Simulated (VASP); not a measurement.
**TaGa: structure and properties in VASP**

Wanted: the relaxed cell of TaGa and its properties. The steps: rough relaxation of the start cell, relaxing cell and atoms (PW91), density, ELF and potential (PW91), band structure (PW91) and density of states (PW91). The cell is invented: it takes the structure of a Materials Project entry for VGa (space group 187 there), with some of its atoms replaced by other elements, volume scaled by an estimate. It may not be a known or stable phase.

Main program and level: VASP 6.6.1; PW91; plane waves and PAW (Ta_pv, Ga_d); invented cell.

**1. Set-up**

Before any relaxation, the start is as follows. Symmetry: P-6m2, No. 187, hexagonal system. The conventional cell has a = 2.912 Å, b = 2.912 Å, c = 4.567 Å, α = 90.00°, β = 90.00°, γ = 120.00°. Nearest to Ta lie 6 Ga at 2.84 Å and 6 Ta at 2.91 Å. Nearest to Ga lie 6 Ta at 2.84 Å and 6 Ga at 2.91 Å. It derives from VGa. it takes the structure of a Materials Project entry for VGa (space group 187 there), with some of its atoms replaced by other elements, volume scaled by an estimate. Farther neighbours are not listed.

**2. Rough relaxation of the start cell**

The start is only an estimate, so a cheap relaxation brings it near a minimum before any careful run. PW91 is the forerunner of PBE and gives much the same.

The input, INCAR:

```
SYSTEM = TaGa
PREC = Normal
ENCUT = 400
EDIFF = 1E-05
NELM = 60
ISMEAR = -1
SIGMA = 0.05
LREAL = .FALSE.
ALGO = Fast
GGA = 91
NBANDS = 18
LORBIT = 11
LWAVE = .FALSE.
LCHARG = .FALSE.
IBRION = 2
NSW = 40
ISIF = 3
EDIFFG = -0.04
```

The input, POSCAR:

```
TaGa
1.0
    2.9117060000      0.0000000000      0.0000000000
   -1.4558530000      2.5216110000      0.0000000000
    0.0000000000      0.0000000000      4.5671110000
Ta Ga
1 1
Direct
    0.6666666700      0.3333333300      0.0000000000
    0.0000000000      0.0000000000      0.5000000000
```

The input, KPOINTS:

```
Automatic mesh
0
Gamma
6 6 4
0 0 0
```

PAW data sets: Ta_pv and Ga_d (PBE family, release 64).

Started as:

```
> mpirun -np 1 vasp_std
```

Then come: relaxing cell and atoms (PW91); density, ELF and potential (PW91); band structure (PW91); density of states (PW91).

**Question.** What will these runs give for the relaxed volume?

With PW91, TaGa relaxes to 17.22 Å³/atom in space group P-6m2 (held by the symmetry of the run) and comes out as a metal. Band structure (PW91): Of the bands kept, 2 cross the Fermi level on this path. Spin-orbit coupling is left out, and with elements this heavy it would split and shift bands near the Fermi level.

* relaxed volume: 17.22 Å³/atom
* relaxed conventional cell a, b, c: 2.955, 2.955, 4.555 Å; angles 90.0, 90.0, 120.0°
* band gap: none, a metal

The k-sampling is coarse for a metal, so the Fermi level, pressures and the shape of the cell carry errors. No search among competing phases was made. All values are for a static lattice at zero temperature.

Wall times in the study that this comes from, which may hold more runs than are used here (VASP, PW91, TaGa, 2 atoms, cutoff 400 eV), all on 1 MPI rank of Intel Xeon 6975P-C (Granite Rapids), shared host:

| run | k-mesh | wall time |
| --- | --- | --- |
| cell relaxation | 6×6×4 | 4.6 s |
| cell relaxation | 8×8×4 | 15 s |
| SCF | 8×8×4 | 5.4 s |
| SCF and bands | 8×8×4 | 23 s |
| SCF and DOS | 11×11×6 | 12 s |

[Lines on the potential files, build, host, timing and source positions are cut from VASP's logs without a mark.]

[Logs are printed without paths, hosts, clocks, repeated set-up lines and the standing remarks that a program may print on its own settings, such as how far it seeks lower states.]

[Hosts, paths, dates, database ids (printed as entryN), source tags and the programs' standing remarks are cut or masked in the printed files.]

[A measured line is paired with the nearest computed mode of its activity, which favours agreement.]

[In band tables of VASP the shares of atoms and orbitals are scaled to a sum of 1 inside the atoms' spheres.]
